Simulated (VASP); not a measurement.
## Fe2As: free energy less that at the narrowest width against gaussian width σ, fitted and tested on a withheld row

The database entry behind the starting cell is an old determination (1935), so it need not match the best structure at ambient conditions.

System: Fe2As, 4 Fe and 2 As in the cell, space group P4/nmm. From the study “How precision settings and smearing change a VASP run on Fe2As”.

Method: convergence of LDA results with the smearing; plane waves and PAW (VASP 6.6.1). The fastest converged run is PREC = Low, at 13 s against 17 s; on a shared host such times are rough. LASPH acts on gradient terms inside the spheres, which LDA lacks, so this test can't show its weight.

One cell and one 7×7×5 mesh.

The table, with one value held back:

```
Gaussian width σ (eV)  free energy less that at the narrowest width (meV/atom)
                 0.01                                                     0.00
                 0.05                                                    -0.59
                  0.1                                                    -2.82
                  0.2                                                        ?
                  0.5                                                   -71.58
```

**Question.** Fit the rows given and predict the free energy less that at the narrowest width at gaussian width σ = 0.2 eV.

**Law.** In a metal whose density of states N is smooth at the Fermi level, smearing lowers the free energy by N σ²/4; the slope and curvature of N add a term in σ⁴, so the fit is a parabola in s = σ². In symbols, F = c0 + c1 s + c2 s², with free energy less that at the narrowest width in meV/atom.

**Fit.** Least squares on 4 rows gives c0 = 0.071948, c1 = -287.804 and c2 = 4.7857.

```
Gaussian width σ (eV)         s  computed      fit  computed − fit
                 0.01  1.000e-4      0.00    0.043          -0.043
                 0.05    0.0025     -0.59   -0.648           0.058
                  0.1      0.01     -2.82   -2.806          -0.014
                  0.5      0.25    -71.58  -71.580           0.000
```

The linear term gives N = 1.2 states per eV and atom, an average over the width; on a finite mesh the narrowest widths see single levels, not a smooth N.

**Prediction.** At gaussian width σ = 0.2 eV, s = 0.04, so the law predicts -11.433 meV/atom. The computed value is -11.58 meV/atom, 0.147 below the prediction. The row lies between fitted rows, so this is an interpolation.

Measured cost of this study's runs, whether or not they are used above (VASP, SCF, LDA, spin-polarised, Fe2As, 6 atoms, k-mesh 7×7×5, cutoff 400 eV): 19 runs, 13 to 28 s each, on 4 MPI ranks of Intel Xeon 6975P-C (Granite Rapids), shared host.

[Lines on the potential files, build, host, timing and source positions are cut from VASP's logs without a mark.]

[Logs are printed without paths, hosts, clocks, repeated set-up lines and the standing remarks that a program may print on its own settings, such as how far it seeks lower states.]

[Hosts, paths, dates, database ids (printed as entryN), source tags and the programs' standing remarks are cut or masked in the printed files.]

[A measured line is paired with the nearest computed mode of its activity, which favours agreement.]

[In band tables of VASP the shares of atoms and orbitals are scaled to a sum of 1 inside the atoms' spheres.]
